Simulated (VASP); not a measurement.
A run of VASP 6.6.1:

The input INCAR:

```
SYSTEM = TlAsPd5
  PREC = Accurate
  ENCUT = 520
  EDIFF = 1E-6
  ISMEAR = 1
  SIGMA = 0.15
  LREAL = .FALSE.
  LASPH = .TRUE.
  NELM = 100
  ALGO = Fast
  ISIF = 2
  LWAVE = .FALSE.
  LCHARG = .FALSE.
  GGA = PE
  NBANDS = 43
```

The input KPOINTS:

```
regular mesh
0
G
  6 6 4
  0 0 0
```

Contents of POSCAR:

```
TlAsPd5
1.0
    4.0395710000      0.0000000000      0.0000000000
    0.0000000000      4.0395710000      0.0000000000
    0.0000000000      0.0000000000      7.1055040000
Tl As Pd
1 1 5
Direct
    0.5000000000      0.5000000000      0.0000000000
    0.0000000000      0.0000000000      0.5000000000
    0.0000000000      0.0000000000      0.0000000000
    0.0000000000      0.5000000000      0.2927630000
    0.5000000000      0.0000000000      0.2927630000
    0.0000000000      0.5000000000      0.7072370000
    0.5000000000      0.0000000000      0.7072370000
```

Potentials or basis: VASP PAW PBE potentials, release 64 (Tl_d, As, Pd).

Run with:

```console
$ cat potpaw_PBE.64/Tl_d/POTCAR potpaw_PBE.64/As/POTCAR potpaw_PBE.64/Pd/POTCAR > POTCAR
$ mpirun -np 1 vasp_std > vasp.out
```

Hardware: 1 thread of Intel(R) Xeon(R) 6975P-C (Granite Rapids), with other jobs on the host.

Task: Estimate the wall time of this run.

Result: Run time: 72 s on 1 thread of Intel(R) Xeon(R) 6975P-C (Granite Rapids), with other jobs on the host, peak memory 0.29 GiB. Counts: scf iterations 15, k points 30.
